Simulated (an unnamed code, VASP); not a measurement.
# Si3N4: VASP beside the unnamed code, part 2 of 2

Wanted: the spread between two codes on one cell, functional and k mesh. The cell is taken from a series of runs on this material, whose earlier steps may have relaxed, scaled, displaced or heated it; both programs get it as it stands.

VASP 6.6.1 and the unnamed code.

So far. Step 2 (VASP: single point, HSE06): The run ends at a pressure of 15.72 GPa, with forces up to 0.070 eV/Å.

### Step 3. The unnamed code: single point, HSE06

Level of this step: the unnamed code beside VASP: Kohn-Sham DFT, plane waves, HSE06 (unnamed code).

The unnamed code runs on its PAW soft_1 files.

The same cell, functional and mesh now go to the unnamed code, which takes its cutoff from its data sets.

input.yaml

```yaml
crystal:
  lattice:
    - [7.452312, 0.0, 0.0]
    - [-3.726156, 6.4538915089, 0.0]
    - [0.0, 0.0, 2.848174]
  atoms:
    - { symbol: Si, position: [0.763344878, 0.1698389151, 0.25] }
    - { symbol: Si, position: [0.5935059629, 0.763344878, 0.75] }
    - { symbol: Si, position: [0.8301610849, 0.5935059629, 0.25] }
    - { symbol: Si, position: [0.236655122, 0.8301610849, 0.75] }
    - { symbol: Si, position: [0.4064940371, 0.236655122, 0.25] }
    - { symbol: Si, position: [0.1698389151, 0.4064940371, 0.75] }
    - { symbol: "N", position: [0.0256282266, 0.3286457592, 0.25] }
    - { symbol: "N", position: [0.6969824673, 0.0256282266, 0.75] }
    - { symbol: "N", position: [0.6713542408, 0.6969824673, 0.25] }
    - { symbol: "N", position: [0.9743717734, 0.6713542408, 0.75] }
    - { symbol: "N", position: [0.3030175327, 0.9743717734, 0.25] }
    - { symbol: "N", position: [0.3286457592, 0.3030175327, 0.75] }
    - { symbol: "N", position: [0.6666666667, 0.3333333333, 0.25] }
    - { symbol: "N", position: [0.3333333333, 0.6666666667, 0.75] }
kpoints:
  mp_grid: { grid: [3, 3, 4] }
  band_path:
    path:
      - [0.0, 0.0, 0.0]
      - [0.5, 0.0, 0.0]
      - [0.33333333, 0.33333333, 0.0]
      - [0.0, 0.0, 0.5]
      - [0.5, 0.0, 0.5]
      - [0.33333333, 0.33333333, 0.5]
      - [0.0, 0.0, 0.15]
    npoints: 1
hamiltonian:
  xc: hse06
  pseudopotentials: { kind: paw, paw: { folder: soft_1 } }
scf:
  occupations: { method: fixed }
  n_extra_bands: 8
output:
  eigenvalues: true
  write_density: true
  write_potential: true
  elf: true
  volumetric_format: npy
```

Launch:

```console
dft run input.yaml --threads 3 --pin off --max-ram 92160MiB --backend cuda --events-out ev --progress --plain --runs-dir out --devices 1 --max-vram 13GiB
```

Numbers of over 12 decimals in the logs are rounded to 6 here.

The program printed:

```text
scf.n_extra_bands = 8 over 32 filled bands (N_el = 64.0): the run solves 40 bands
GPUs: using 1 of 1 available (devices: 1).
Engine: dft, x86_64-unknown-linux-gnu
Pseudopotentials: kind: paw
Pseudopotential: Si, paw, valence charge 4, recommended cutoff 420 eV (normal), soft_1/Si.paw
Pseudopotential: N, paw, valence charge 5, recommended cutoff 420 eV (normal), soft_1/N.paw
Functional definition: HSE06
  parameter a = 0.25
  parameter omega = 0.11/bohr
  exchange = pbe_x - a*pbe_x_sr(omega) + a*exact_x_sr(omega)
  correlation = pbe_c
davidson cushion auto → on  (no smearing: the cushion is to keep the highest requested band from converging to the state above it; pin scf.eigensolver.cushion to override)
device memory: the entry about to start is reckoned to put 1.9 GiB on a device that reports 55.5 GiB free (of which the cap on the GPU budget leaves the run 13.0 GiB)
GPU FFT provider: cuFFT
GPU libraries: cuBLAS 13.8.2, cuFFT 12.4.0, cuSOLVER 12.3.4
Crystal: 14 atoms, lattice volume = 136.987 Å³
Basis set: ecut = 420 eV, 2685 PW (Γ)
Bands: 40, of which v1, the nominal top of the filled ones, is band 32 counted from 1 (31 counted from 0)
Symmetry: 12 space group operations
Space group: P63/m (ITA 176), of the structure as read, at distance tolerance 5.2e-5 Å
k-points: 9 of 36
Non-local potential: Si, projectors of the file, l = 0: 2, l = 1: 2, l = 2: 1
Non-local potential: N, projectors of the file, l = 0: 2, l = 1: 2, l = 2: 1
PAW form: soft (Blöchl's): semilocal exchange-correlation on the pseudo side does not see the compensation charge
PAW frozen core: Si, regenerated for the run's functional, and the local potential with it (the file was generated under x = pbe(κ = 0.804, μ = 0.219515), c = pbe(β = 0.066725))
PAW frozen core: N, regenerated for the run's functional, and the local potential with it (the file was generated under x = pbe(κ = 0.804, μ = 0.219515), c = pbe(β = 0.066725))
PAW one-centre angular grid: Si, 110 points (default); XC on 64 Gauss nodes
PAW one-centre angular grid: N, 110 points (default); XC on 64 Gauss nodes
Initial density: superposition of atomic densities (chi_scale 0.1, normalization cell, long waves kept (reshape's long-wave potential 0.02 eV rms))
Initial wavefunctions: pseudopotential atomic-orbital guess
GPU buffer pool allocated for 50000 grid points (all kernels)
GPU transforms: local potential and band sums: pruned to the plane-wave sphere, on 50×50×20
Functional: x = pbe(κ = 0.804, μ = 0.219515), c = pbe(β = 0.066725), warm-up for x = pbe(κ = 0.804, μ = 0.219515) + 0.25 (exact − pbe) at short range (hse, ω = 0.207870 Å⁻¹), c = pbe(β = 0.066725); HSE06 as pw.x's `hse` composes it (authors' and Libxc's form: `xc: wpbeh`)
SCF iter   1: F=—  HF=-6913.695672 eV  |F-HF|=—  |Δ(HF+E_count)|=         —  Δρ=1.70e-1  dr2=4.00e1  ethr=1.00e-1  ⟨swp⟩=4.6  Hψ=1391  notcnv=0
preconditioner: auto → none  [insulator: Δε(μ)=6.741 eV  Ē_g=15.284 eV  n_scr=20 (ndim 8)  ℏωp=25.4 eV  f_vac=0.006]
iter 2 solved again at ethr=4.83e-3 eV; its pass at ethr=6.24e-2 eV (dr2=3.09e0 eV) is discarded
SCF iter   2: F=—  HF=-6901.781151 eV  |F-HF|=—  |Δ(HF+E_count)|=    1.19e1  Δρ=6.97e-2  dr2=3.14e0  ethr=4.83e-3  ⟨swp⟩=2.8  Hψ=1879  notcnv=0
SCF iter   3: F=—  HF=-6900.952243 eV  |F-HF|=—  |Δ(HF+E_count)|=   8.29e-1  Δρ=2.63e-2  dr2=3.81e-1  ethr=4.83e-3  ⟨swp⟩=3.0  Hψ=904  notcnv=0
SCF iter   4: F=—  HF=-6900.982140 eV  |F-HF|=—  |Δ(HF+E_count)|=   2.99e-2  Δρ=4.24e-3  dr2=3.10e-2  ethr=5.96e-4  ⟨swp⟩=3.8  Hψ=951  notcnv=0
SCF iter   5: F=—  HF=-6900.974509 eV  |F-HF|=—  |Δ(HF+E_count)|=   7.63e-3  Δρ=2.28e-3  dr2=6.04e-3  ethr=4.85e-5  ⟨swp⟩=4.0  Hψ=1023  notcnv=0
SCF iter   6: F=-6900.972331 eV  HF=-6900.973005 eV  |F-HF|=6.74e-4  |Δ(HF+E_count)|=   1.50e-3  Δρ=9.01e-4  dr2=8.39e-4  ethr=9.43e-6  ⟨swp⟩=3.9  Hψ=1150  notcnv=0
SCF 1 stopped early in 6 iterations: F = -6900.972331 eV  dr2 = 8.39e-4
  greatest PAW one-centre occupation: 0.800 electrons in one spin orbital (limit 2), on the N atom at site 13 (counted from 0), in its partial waves of l = 0
device memory: the entry about to start is reckoned to put 2.5 GiB on a device that reports 55.5 GiB free (of which the cap on the GPU budget leaves the run 13.0 GiB)
GPU FFT provider: cuFFT
GPU libraries: cuBLAS 13.8.2, cuFFT 12.4.0, cuSOLVER 12.3.4
Initial density: handed on by an earlier stage of this run
Initial wavefunctions: those handed on with the density
GPU buffer pool allocated for 50000 grid points (all kernels)
GPU transforms: local potential and band sums: pruned to the plane-wave sphere, on 50×50×20
Functional: x = pbe(κ = 0.804, μ = 0.219515) + 0.25 (exact − pbe) at short range (hse, ω = 0.207870 Å⁻¹), c = pbe(β = 0.066725); HSE06 as pw.x's `hse` composes it (authors' and Libxc's form: `xc: wpbeh`)
Exchange kernel: α = 0.2500, screened, ω = 0.2079 Å⁻¹, Wigner–Seitz truncation, v(0) = 1016.3294 eV·Å³, q-mesh 3×3×4, nearest image of the exchange supercell L = 11.39 Å, pair-density grid 36×36×18, without the augmentation charges, whose exchange is taken in its separable form by FFT convolution over the k-point mesh (sized by the pseudopotential files, 45×45×20 at the most), smooth part of the exact exchange by density-matrix convolution in up to 1.74 GiB of GPU memory as planned if the GPU has room (build and FFT work areas not counted)
Frozen-core exchange: fock
SCF iter   1: F=—  HF=-6904.668234 eV  |F-HF|=—  |Δ(HF+E_count)|=         —  Δρ=7.05e-3  dr2=3.37e-2  ethr=1.31e-5  ⟨swp⟩=7.7  Hψ=1841  notcnv=0
preconditioner: auto → none  [insulator: Δε(μ)=6.115 eV  Ē_g=16.010 eV  n_scr=20 (ndim 8)  ℏωp=25.4 eV  f_vac=0.033]
SCF iter   2: F=—  HF=-6904.658161 eV  |F-HF|=—  |Δ(HF+E_count)|=   1.01e-2  Δρ=3.77e-3  dr2=1.49e-2  ethr=1.31e-5  ⟨swp⟩=4.0  Hψ=1205  notcnv=0
SCF iter   3: F=—  HF=-6904.653489 eV  |F-HF|=—  |Δ(HF+E_count)|=   4.67e-3  Δρ=1.15e-3  dr2=2.72e-3  ethr=1.31e-5  ⟨swp⟩=3.1  Hψ=1051  notcnv=0
SCF iter   4: F=—  HF=-6904.674555 eV  |F-HF|=—  |Δ(HF+E_count)|=   2.11e-2  Δρ=9.00e-4  dr2=1.20e-3  ethr=1.72e-6  ⟨swp⟩=4.4  Hψ=1425  notcnv=0
SCF iter   5: F=—  HF=-6904.674117 eV  |F-HF|=—  |Δ(HF+E_count)|=   4.38e-4  Δρ=2.73e-4  dr2=1.04e-4  ethr=1.72e-6  ⟨swp⟩=3.0  Hψ=822  notcnv=0
SCF iter   6: F=—  HF=-6904.674107 eV  |F-HF|=—  |Δ(HF+E_count)|=   1.00e-5  Δρ=4.59e-5  dr2=4.28e-5  ethr=1.28e-7  ⟨swp⟩=4.0  Hψ=1222  notcnv=0
SCF iter   7: F=—  HF=-6904.674525 eV  |F-HF|=—  |Δ(HF+E_count)|=   4.18e-4  Δρ=1.81e-4  dr2=4.61e-5  ethr=3.74e-9  ⟨swp⟩=6.7  Hψ=1672  notcnv=0  defer=10
SCF iter   8: F=-6904.674508 eV  HF=-6904.674508 eV  |F-HF|=7.20e-8  |Δ(HF+E_count)|=   1.63e-5  Δρ=1.69e-5  dr2=7.70e-7  ethr=3.74e-9  ⟨swp⟩=4.3  Hψ=1493  notcnv=0
SCF 2 stopped early in 8 iterations: F = -6904.674508 eV  dr2 = 7.70e-7
  greatest PAW one-centre occupation: 0.802 electrons in one spin orbital (limit 2), on the N atom at site 13 (counted from 0), in its partial waves of l = 0
hybrid outer 1: dexx = +2.385e-2 eV, tail = 2.80e-5 eV
GPU FFT provider: cuFFT
GPU libraries: cuBLAS 13.8.2, cuFFT 12.4.0, cuSOLVER 12.3.4
GPU buffer pool allocated for 50000 grid points (all kernels)
GPU transforms: local potential and band sums: pruned to the plane-wave sphere, on 50×50×20
Exchange kernel: α = 0.2500, screened, ω = 0.2079 Å⁻¹, Wigner–Seitz truncation, v(0) = 1016.3294 eV·Å³, q-mesh 3×3×4, nearest image of the exchange supercell L = 11.39 Å, pair-density grid 36×36×18, without the augmentation charges, whose exchange is taken in its separable form by FFT convolution over the k-point mesh (sized by the pseudopotential files, 45×45×20 at the most), smooth part of the exact exchange by density-matrix convolution in up to 1.74 GiB of GPU memory as planned if the GPU has room (build and FFT work areas not counted)
Frozen-core exchange: fock
SCF iter   1: F=—  HF=-6904.674369 eV  |F-HF|=—  |Δ(HF+E_count)|=         —  Δρ=2.53e-5  dr2=5.49e-7  ethr=2.18e-7  ⟨swp⟩=4.2  Hψ=929  notcnv=0
preconditioner: auto → none  [insulator: Δε(μ)=6.128 eV  Ē_g=16.028 eV  n_scr=20 (ndim 8)  ℏωp=25.4 eV  f_vac=0.034]
SCF iter   2: F=—  HF=-6904.674369 eV  |F-HF|=—  |Δ(HF+E_count)|=   1.22e-7  Δρ=1.25e-5  dr2=1.68e-7  ethr=7.94e-10  ⟨swp⟩=5.1  Hψ=1340  notcnv=0
iter 3 solved again at ethr=1.89e-11 eV; its pass at ethr=2.00e-10 eV (dr2=1.21e-8 eV) is discarded
SCF iter   3: F=-6904.674369 eV  HF=-6904.674369 eV  |F-HF|=9.79e-9  |Δ(HF+E_count)|=   1.09e-8  Δρ=3.82e-6  dr2=4.76e-8  ethr=1.89e-11  ⟨swp⟩=2.2  Hψ=1915  notcnv=0
SCF 3 converged in 3 iterations: F = -6904.674369 eV  dr2 = 4.76e-8
hybrid outer 2: dexx = +2.952e-7 eV, tail = 1.02e-7 eV, Δε = 1.69e-3 eV (about 1.13e-4 eV left of the loop's levels)
device memory: the entry about to start is reckoned to put 0.7 GiB on a device that reports 55.4 GiB free (of which the cap on the GPU budget leaves the run 13.0 GiB)
NSCF: frozen V_eff on 7 k-points
hybrid SCF converged: 2 outer / 11 inner (+6 warm-up), last move |dexx| = 2.95e-7 eV, tail = 1.02e-7 eV
Stability not checked: this state was not tested for a lower state beside it, because the functional holds exact exchange (a hybrid, or Hartree-Fock), whose exchange loop this test does not read (fock_operator; see scf.lower_state_search)
Free energy (F): -6904.674369 eV
Frozen-core exchange: fock
Harris-Foulkes:  -6904.674369 eV  (|F-HF|=9.79e-9)
Internal energy: -6904.674369 eV  (E = F + TS)
E sigma→0 (E₀):  -6904.674369 eV
Fermi energy:    8.010290 eV
--- Per-component energies (eV) ---
  E_band       = 4.393195
  E_kinetic    = 1361.868035
  E_local      = -1983.528909  (includes V_loc(G=0)·N_el)
  E_nonlocal   = 402.373484
  E_hartree    = 710.111347
  E_xc         = -675.557852
  E_vxc        = -736.549962  (∫ρ·V_xc dr)
  E_exx        = -151.804330  (= α·E_x^exact, valence–valence)
  E_paw        = -4113.083128  (= ΣΔE_a)
  E_vpaw       = -156.396085  (= ΣTr[D̂ρ^β])
  E_aug_tail   = 0.007615  (compensation charges beyond the density's cutoff)
  E_ewald      = -2454.528759
  E_core_change = -0.531871  (= ΣΔE_core)
  E_smearing   = -0.000000  (= −TS)
  E_closure    = -0.000000  (closes the sum)
  Σ components = -6904.674369   (vs F -6904.674369, Δ=0.00e0)
--- Band table (eV; the first three rows and the last of 9) ---
  k-point 0: bands = [... 28 lower, 6.6805, 7.5641, 7.7175, 7.8858, 14.1381, 14.5488, 14.9169, 14.9169, ... 4 higher]
  k-point 1: bands = [... 28 lower, 6.3095, 6.6493, 6.6493, 8.0103, 15.6588, 15.6588, 16.1703, 16.7281, ... 4 higher]
  k-point 2: bands = [... 28 lower, 6.2788, 6.2788, 6.5012, 6.5012, 14.4318, 14.4318, 14.4318, 14.4318, ... 4 higher]
  k-point 8: bands = [... 28 lower, 6.5520, 6.5520, 6.7910, 6.7910, 14.9326, 14.9326, 15.5599, 15.5599, ... 4 higher]
```

Wall time 23 s (1 × NVIDIA H100 80GB HBM3 (shared by up to 6 runs) with 3 threads of AMD EPYC 7R13 (Zen 3), shared host); peak memory 1.4 GiB.

Reading the cycles: dr2 is the Hartree energy of the density residual (eV), the measure of convergence; HF is the Harris–Foulkes estimate of the energy, which meets the free energy F at convergence.

### Step 4. Side by side

Known differences besides the potentials themselves: exact exchange at q = 0 is treated differently, which shows on coarse meshes; VASP keeps PBE cores, the unnamed code makes them for the functional; fixed occupations in the unnamed code, narrow Gaussian smearing in VASP; the cutoff is 420 eV in the unnamed code and 520 eV in VASP; VASP takes a coarser grid for exact exchange (PRECFOCK = Fast). Total energies have different zeros and are not compared.

The two programs side by side:

| quantity | unnamed code | VASP | difference |
| --- | --- | --- | --- |
| gap on the k mesh (eV) | 6.128 | 6.120 | +0.007 |

A gap on the mesh is an upper bound, since the band edges may lie between its points.

### Step 5. Summary of results

```
difference in gap on the k mesh (single point, HSE06) : 0.0074 eV
```

What this shows: The difference in gap on the k mesh is 0.0074 eV (single point, HSE06), within the 0.08 eV picked in this series as the mark of a large difference. Such differences can come from data sets, numerical settings and the points named under the comparisons, not from the functional's error against experiment.

[Lines on the potential files, build, host, timing and source positions are cut from VASP's logs without a mark.]

[Logs are printed without paths, hosts, clocks, repeated set-up lines and the standing remarks that a program may print on its own settings, such as how far it seeks lower states.]

[Hosts, paths, dates, database ids (printed as entryN), source tags and the programs' standing remarks are cut or masked in the printed files.]

[VASP runs that did not converge can be left out without a line of their own.]
